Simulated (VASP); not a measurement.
# Gap, carriers and strain in H, part 7 of 8

Aim: the gap of H, the masses at its band edges and their response to strain. The start is a computed cell from the Materials Project.

VASP 6.6.1, plane waves and PAW; the level of theory is named at each step.

So far, least gap on mesh and path (eV): step 3 (bands on a dense mesh) 8.54; step 12 (k-mesh 12×12×12, points per path segment 16, strain along x …) 8.52; step 16 (k-mesh 12×12×12, points per path segment 16, strain along y …) 8.52; step 18 (k-mesh 12×12×12, points per path segment 16, strain along y 0.5 …) 8.53; step 20 (k-mesh 12×12×12, points per path segment 16, strain along z …) 8.52.

## Step 21: Strained cell, atoms relaxed

Level of this step: PBEsol; plane waves and PAW (H) (VASP).

INCAR reads:

```
SYSTEM = H
PREC = Accurate
ENCUT = 400
EDIFF = 1E-06
NELM = 100
ISMEAR = 0
SIGMA = 0.02
LREAL = .FALSE.
ALGO = Normal
GGA = PS
NBANDS = 7
LORBIT = 11
LWAVE = .FALSE.
LCHARG = .FALSE.
KPAR = 4
IBRION = 2
NSW = 30
ISIF = 2
EDIFFG = -0.003
```

POSCAR reads:

```
H
1.0
   -1.6915340000      1.6915340000      2.0687663700
    1.6915340000     -1.6915340000      2.0687663700
    1.6915340000      1.6915340000     -2.0687663700
H
2
Direct
    0.9076395688      0.9076395688      0.0000000000
    0.0923604312      0.0923604312      0.0000000000
```

KPOINTS reads:

```
Automatic mesh
0
Gamma
12 12 12
0 0 0
```

The projector-augmented-wave data sets are H (PBE family, release 64).

Command:

```
$ mpirun -np 4 vasp_std
```

The program printed:

```text
[... set-up lines as in an earlier step ...]
 entering main loop
       N       E                     dE             d eps       ncg     rms          rms(c)
DAV:   1    -0.669778103500E+01   -0.66978E+01   -0.38338E+02  2303   0.145E+02
DAV:   2    -0.699367671193E+01   -0.29590E+00   -0.29590E+00  3059   0.107E+01
DAV:   3    -0.699402038511E+01   -0.34367E-03   -0.34367E-03  2457   0.346E-01
DAV:   4    -0.699402086662E+01   -0.48151E-06   -0.48151E-06  3374   0.134E-02
[...]
DAV:  10    -0.651638789510E+01   -0.12463E-04   -0.12139E-05  2583   0.200E-02    0.287E-03
DAV:  11    -0.651639030435E+01   -0.24093E-05   -0.26108E-06  2653   0.797E-03    0.308E-04
DAV:  12    -0.651639043137E+01   -0.12702E-06   -0.47160E-08  2597   0.131E-03
   1 F= -.65163904E+01 E0= -.65163904E+01  d E =-.651639E+01
[...]
N       E                     dE             d eps       ncg     rms          rms(c)
DAV:   1    -0.651573540351E+01    0.65490E-03   -0.40910E-02  2303   0.108E+00    0.943E-02
DAV:   2    -0.651561812959E+01    0.11727E-03   -0.26407E-04  2457   0.851E-02    0.550E-02
DAV:   3    -0.651556160405E+01    0.56526E-04   -0.17924E-04  2422   0.459E-02    0.467E-03
DAV:   4    -0.651556173012E+01   -0.12607E-06   -0.26309E-06  2464   0.835E-03
   2 F= -.65155617E+01 E0= -.65155617E+01  d E =0.828701E-03
 trial-energy change:    0.000829  1 .order    0.000860   -0.001473    0.003194
 step:   0.3246(harm=  0.3157)  dis= 0.00193  next Energy=    -6.516631 (dE=-0.240E-03)
[...]
N       E                     dE             d eps       ncg     rms          rms(c)
DAV:   1    -0.651671106058E+01   -0.11495E-02   -0.18764E-02  2303   0.732E-01    0.642E-02
DAV:   2    -0.651665513421E+01    0.55926E-04   -0.11350E-04  2464   0.548E-02    0.372E-02
DAV:   3    -0.651663020548E+01    0.24929E-04   -0.80620E-05  2415   0.307E-02    0.296E-03
DAV:   4    -0.651663009993E+01    0.10555E-06   -0.11289E-06  2415   0.557E-03
   3 F= -.65166301E+01 E0= -.65166301E+01  d E =-.239669E-03
[...]
reached required accuracy - stopping structural energy minimisation
```

It took 3.2 s on 4 MPI ranks of Intel Xeon 6975P-C (Granite Rapids), shared host; peak memory 0.5 GiB; 11 s of CPU time.

Parts of OUTCAR (step 21):

```text
  Total       -0.0977608     -0.0977608     -0.1201614      0.0000000      0.0000000      0.0000000
  in kB       -6.6151922     -6.6151922     -8.1309738      0.0000000      0.0000000      0.0000000
  external PRESSURE =      -7.1204527 kB  Pullay stress =       0.0000000 kB

 POSITION                                       TOTAL-FORCE (eV/Angst)
 -----------------------------------------------------------------------------------
      0.00000      0.00000      3.75732         0.000000      0.000000      0.000044
      0.00000      0.00000      0.38021        -0.000000     -0.000000     -0.000044
 -----------------------------------------------------------------------------------
    total drift:                                0.000000      0.000000      0.000000

  FREE ENERGIE OF THE ION-ELECTRON SYSTEM (eV)
  ---------------------------------------------------
  free  energy   TOTEN  =        -6.5166300999 eV

  energy  without entropy=       -6.5166300999  energy(sigma->0) =       -6.51663010

[... 2 parts as in an earlier step ...]

[... 2 further parts left out ...]
[key lines of the parts left out:]
E-fermi :  -7.7191
```

## Step 22: Bands of the strained cell

INCAR: that of step 21 with these lines changed.

```diff
@@ -10,3 +10,3 @@
 GGA = PS
-NBANDS = 7
+NBANDS = 13
 LORBIT = 11
@@ -15,5 +15,2 @@
 KPAR = 4
-IBRION = 2
-NSW = 30
 ISIF = 2
-EDIFFG = -0.003
```

POSCAR reads:

```
H
1.0
   -1.6915340000      1.6915340000      2.0687663700
    1.6915340000     -1.6915340000      2.0687663700
    1.6915340000      1.6915340000     -2.0687663700
H
2
Direct
    0.9081072001      0.9081072001      0.0000000000
    0.0918927999      0.0918927999      0.0000000000
```

KPOINTS is that of step 21.

KPOINTS_OPT reads:

```
Line mode
16
Line-mode
Reciprocal
  0.00000000   0.00000000   0.00000000 GAMMA
  0.00000000   0.00000000   0.50000000 X

  0.00000000   0.00000000   0.50000000 X
 -0.33427860   0.33427860   0.50000000 Y

 -0.33427860   0.33427860   0.50000000 Y
 -0.41713930   0.41713930   0.41713930 S

 -0.41713930   0.41713930   0.41713930 S
  0.00000000   0.00000000   0.00000000 GAMMA

  0.00000000   0.00000000   0.00000000 GAMMA
  0.50000000   0.50000000  -0.50000000 Z

  0.50000000   0.50000000  -0.50000000 Z
  0.41713930   0.58286070  -0.41713930 S1

  0.41713930   0.58286070  -0.41713930 S1
  0.00000000   0.50000000   0.00000000 N

  0.00000000   0.50000000   0.00000000 N
  0.25000000   0.25000000   0.25000000 P

  0.25000000   0.25000000   0.25000000 P
  0.50000000   0.50000000  -0.33427860 Y1

  0.50000000   0.50000000  -0.33427860 Y1
  0.50000000   0.50000000  -0.50000000 Z

  0.00000000   0.00000000   0.50000000 X
  0.25000000   0.25000000   0.25000000 P
```

Command:

```
$ mpirun -np 4 vasp_std
```

The program printed:

```text
[... set-up lines as in an earlier step ...]
 entering main loop
       N       E                     dE             d eps       ncg     rms          rms(c)
DAV:   1    -0.574236980971E+01   -0.57424E+01   -0.38333E+02  4275   0.808E+01
DAV:   2    -0.699117932292E+01   -0.12488E+01   -0.12407E+01  5300   0.157E+01
DAV:   3    -0.700140658611E+01   -0.10227E-01   -0.10224E-01  5261   0.975E-01
DAV:   4    -0.700141431820E+01   -0.77321E-05   -0.77321E-05  4683   0.326E-02
[...]
DAV:  10    -0.651662767196E+01   -0.13123E-04   -0.12585E-05  4783   0.126E-02    0.327E-03
DAV:  11    -0.651663020657E+01   -0.25346E-05   -0.25096E-06  5006   0.445E-03    0.446E-04
DAV:  12    -0.651663035119E+01   -0.14461E-06   -0.46883E-08  5008   0.772E-04
   1 F= -.65166304E+01 E0= -.65166304E+01  d E =-.111487E-58
 Start KPOINTS_OPT (optional k-point list driver)
k-point batch [1-163\176]
       N       E                     dE             ncg
DAV:   1    -0.257853211922E+04   -0.13982E+05     4262
DAV:   2    -0.277684123550E+04   -0.19831E+03     5533
DAV:   3    -0.277824203738E+04   -0.14008E+01     5236
DAV:   4    -0.277824283603E+04   -0.79864E-03     4943
DAV:   5    -0.277824283680E+04   -0.77055E-06     5109
k-point batch [164-176\176]
       N       E                     dE             ncg
DAV:   1     0.106053693185E+05   -0.11172E+04      338
DAV:   2     0.105883586230E+05   -0.17011E+02      445
DAV:   3     0.105882320815E+05   -0.12654E+00      458
DAV:   4     0.105882319886E+05   -0.92840E-04      363
DAV:   5     0.105882319885E+05   -0.10159E-06      438
```

Wall time 4.2 s (4 MPI ranks); peak memory 0.62 GiB; 15 s of CPU time.

From OUTCAR (step 22):

```text
  Total       -0.0978993     -0.0978993     -0.1198268      0.0000000      0.0000000      0.0000000
  in kB       -6.6245645     -6.6245645     -8.1083320      0.0000000      0.0000000      0.0000000
  external PRESSURE =      -7.1191537 kB  Pullay stress =       0.0000000 kB

 POSITION                                       TOTAL-FORCE (eV/Angst)
 -----------------------------------------------------------------------------------
      0.00000      0.00000      3.75732        -0.000000     -0.000000     -0.000104
      0.00000      0.00000      0.38021         0.000000      0.000000      0.000104
 -----------------------------------------------------------------------------------
    total drift:                                0.000000      0.000000     -0.000000

  FREE ENERGIE OF THE ION-ELECTRON SYSTEM (eV)
  ---------------------------------------------------
  free  energy   TOTEN  =        -6.5166303512 eV

  energy  without entropy=       -6.5166303512  energy(sigma->0) =       -6.51663035

[... 2 parts as in an earlier step ...]

[... 1 further part left out ...]
[key lines of the parts left out:]
E-fermi :  -7.6602
```

Electronic bands along the path, in eV, zero at the valence-band top; v1 is the highest filled band, c1 the lowest empty one:

| point | v1 | c1 | c2 | c3 |
| --- | --- | --- | --- | --- |
| Γ | -2.47 | 13.43 | 16.66 | 23.18 |
| 0.47 of the way | -1.74 | 11.93 | 14.99 | 20.12 |
| X | -0.61 | 10.36 | 13.65 | 15.92 |
| 0.47 of the way | -0.48 | 10.98 | 12.24 | 14.40 |
| Y | -0.15 | 10.34 | 13.20 | 13.78 |
| 0.47 of the way | -0.10 | 10.12 | 13.28 | 14.67 |
| S | -0.09 | 10.03 | 13.20 | 16.18 |
| 0.53 of the way | -1.49 | 11.61 | 13.68 | 20.32 |
| Γ | -2.47 | 13.43 | 16.66 | 23.18 |
| 0.53 of the way | -1.19 | 9.88 | 17.68 | 17.68 |
| Z | 0.00 | 9.72 | 15.16 | 15.84 |
| 0.47 of the way | -0.02 | 9.79 | 14.43 | 15.91 |
| S1 | -0.09 | 10.03 | 13.20 | 16.18 |
| 0.53 of the way | -0.57 | 9.20 | 14.11 | 17.89 |
| N | -0.84 | 8.56 | 16.66 | 18.38 |
| 0.53 of the way | -0.65 | 9.41 | 13.82 | 15.23 |
| P | -0.49 | 10.95 | 12.53 | 12.53 |
| 0.47 of the way | -0.50 | 10.43 | 11.60 | 17.25 |
| Y1 | -0.15 | 10.34 | 13.20 | 13.78 |
| 0.53 of the way | -0.03 | 9.85 | 14.38 | 14.80 |
| Z | 0.00 | 9.72 | 15.16 | 15.84 |
| jump to X | -0.61 | 10.36 | 13.65 | 15.92 |
| 0.47 of the way | -0.56 | 10.83 | 11.99 | 15.46 |
| P | -0.49 | 10.95 | 12.53 | 12.53 |

The electronic bands as a text plot (rows in eV, shown from -2.5 to 12.5 only; labels by their first letter):

```
   12.2 |   +     + +  + ++ +                       +   +     + +
   11.6 |    +     +    +  +     +                   +++       +
   11.0 |     +   + +   +++                        ++         + +
   10.3 |      +++   +++          ++      +       +  ++++++  +
    9.7 |                           ++++++ +     +         ++
    9.1 |                                   +   +
    8.5 |                                    +++
    7.8 |
    7.2 |
    6.6 |
    6.0 |
    5.3 |
    4.7 |
    4.1 |
    3.5 |
    2.8 |
    2.2 |
    1.6 |
    1.0 |
    0.3 |
   -0.3 |        ********            ********     *********** ***
   -0.9 |     ***        **         *        *****           *
   -1.5 |   **             *      **
   -2.2 |***                ******
         Γ      X    YS        Γ       Z S    N    P      YZ|X  P
```

On this path the gap is indirect, 8.56 eV, with the valence top at Z and the conduction bottom at N. The least direct gap is 9.40 eV.

## Step 23: Deformation of the gap

This step: gap under strain, PBEsol; plane waves and PAW (VASP 6.6.1).

The slopes are differences of the gaps above.

Derived from the runs above.

Linear strain along the axis, or along all three; slopes differ where strain splits an edge or moves it to another point. Gap under strain:

```
     strain  gap at -0.5 % (eV)  gap unstrained (eV)  gap at +0.5 % (eV)  slope under compression (eV per unit strain)  slope under tension (eV per unit strain)
hydrostatic               8.503                8.537               8.571                                          6.84                                      6.88
    along x               8.517                8.537               8.532                                          4.06                                     -0.98
    along y               8.517                8.537               8.532                                          4.06                                     -0.98
    along z               8.519                8.537               8.557                                          3.68                                      3.92
```

## Step 24: Orbitals for bands with HSE06

This step: PBE; plane waves and PAW (H) (VASP 6.6.1).

The hybrid starts from PBE orbitals, which saves many expensive cycles.

INCAR reads:

```
SYSTEM = H
PREC = Accurate
ENCUT = 400
EDIFF = 1E-05
NELM = 100
ISMEAR = 0
SIGMA = 0.02
LREAL = .FALSE.
ALGO = Normal
GGA = PE
NBANDS = 7
LORBIT = 11
LWAVE = .TRUE.
LCHARG = .FALSE.
KPAR = 4
```

POSCAR reads:

```
H
1.0
   -1.6915340000      1.6915340000      2.0584740000
    1.6915340000     -1.6915340000      2.0584740000
    1.6915340000      1.6915340000     -2.0584740000
H
2
Direct
    0.9076395688      0.9076395688      0.0000000000
    0.0923604312      0.0923604312      0.0000000000
```

KPOINTS reads:

```
Automatic mesh
0
Gamma
6 6 6
0 0 0
```

Command:

```
$ mpirun -np 4 vasp_std
```

The program printed:

```text
[banner, memory and clock lines left out]
running    4 mpi-ranks, on    1 nodes
 distrk:  each k-point on    1 cores,    4 groups
 distr:  one band on    1 cores,    1 groups

 POSCAR found type information on POSCAR H
 POSCAR found :  1 types and       2 ions
 LDA part: xc-table for (Slater+PW92), standard interpolation
 POSCAR, INCAR and KPOINTS ok, starting setup
 FFT: planning ... GRIDC
 FFT: planning ... GRID_SOFT
 FFT: planning ... GRID
 WAVECAR not read
 entering main loop
       N       E                     dE             d eps       ncg     rms          rms(c)
DAV:   1    -0.695299793567E+01   -0.69530E+01   -0.32827E+02   427   0.133E+02
DAV:   2    -0.729797288114E+01   -0.34497E+00   -0.34497E+00   588   0.116E+01
DAV:   3    -0.729839754937E+01   -0.42467E-03   -0.42467E-03   455   0.373E-01
DAV:   4    -0.729839821651E+01   -0.66714E-06   -0.66714E-06   623   0.158E-02
DAV:   5    -0.729839821724E+01   -0.73015E-09   -0.73019E-09   476   0.328E-04    0.430E+00
DAV:   6    -0.693596348922E+01    0.36243E+00   -0.19187E-01   441   0.148E+00    0.236E+00
DAV:   7    -0.676400606343E+01    0.17196E+00   -0.42316E-01   441   0.234E+00    0.268E-01
DAV:   8    -0.676833704340E+01   -0.43310E-02   -0.84569E-03   448   0.386E-01    0.170E-01
DAV:   9    -0.676742924276E+01    0.90780E-03   -0.21589E-03   476   0.178E-01    0.131E-02
DAV:  10    -0.676743879955E+01   -0.95568E-05   -0.36789E-05   455   0.384E-02
   1 F= -.67674388E+01 E0= -.67674388E+01  d E =-.235253E-13
 writing wavefunctions
```

It took 1.2 s on 4 MPI ranks; peak memory 0.46 GiB; 2.4 s of CPU time.

From OUTCAR (step 24):

```text
   k-points           NKPTS =     30   k-points in BZ     NKDIM =     30   number of bands    NBANDS=      7

   NELECT =       2.0000    total number of electrons

 E-fermi :  -7.9334

 k-point     1 :       0.0000    0.0000    0.0000
  band No.  band energies     occupation
      1     -10.4544      2.00000
      2       5.5622      0.00000
      3       8.6950      0.00000
      4      15.3868      0.00000
      5      15.3868      0.00000
      6      17.4084      0.00000
    ...

  Total       -0.0621310     -0.0621310     -0.3329410      0.0000000      0.0000000      0.0000000
  in kB       -4.2252446     -4.2252446    -22.6418058      0.0000000      0.0000000      0.0000000
  external PRESSURE =     -10.3640983 kB  Pullay stress =       0.0000000 kB

 POSITION                                       TOTAL-FORCE (eV/Angst)
 -----------------------------------------------------------------------------------
      0.00000      0.00000      3.73670        -0.000000     -0.000000      0.324127
      0.00000      0.00000      0.38024         0.000000      0.000000     -0.324127
 -----------------------------------------------------------------------------------
    total drift:                                0.000000      0.000000     -0.000000

  FREE ENERGIE OF THE ION-ELECTRON SYSTEM (eV)
  ---------------------------------------------------
  free  energy   TOTEN  =        -6.7674387995 eV

  energy  without entropy=       -6.7674387995  energy(sigma->0) =       -6.76743880

[... 6 parts as in an earlier step ...]

[... 10 further parts left out ...]
```

A gap read on the k-mesh alone can miss the band edges.

Numbers from this step:

```yaml
scf_cycles: 10
bands: 7
irreducible_k_points: 30
free_energy_toten: -6.767 eV
fermi_energy: -7.933 eV
pressure: -1.036 GPa
gap_on_the_k_mesh: 8.732 eV
least_direct_gap_on_the_k_mesh: 9.561 eV
```

Force by atom:

| atom | x (eV/Å) | y (eV/Å) | z (eV/Å) | size |
| --- | --- | --- | --- | --- |
| H1 | 0.000 | 0.000 | 0.324 | 0.324 |
| H2 | 0.000 | 0.000 | -0.324 | 0.324 |

At this level the gap is 8.73 eV on the k-mesh of the self-consistent run, which can miss the band edges.

[end of part 7 of 8]

[Lines on the potential files, build, host, timing and source positions are cut from VASP's logs without a mark.]

[Logs are printed without paths, hosts, clocks, repeated set-up lines and the standing remarks that a program may print on its own settings, such as how far it seeks lower states.]

[Hosts, paths, dates, database ids (printed as entryN), source tags and the programs' standing remarks are cut or masked in the printed files.]

[In band tables of VASP the shares of atoms and orbitals are scaled to a sum of 1 inside the atoms' spheres.]
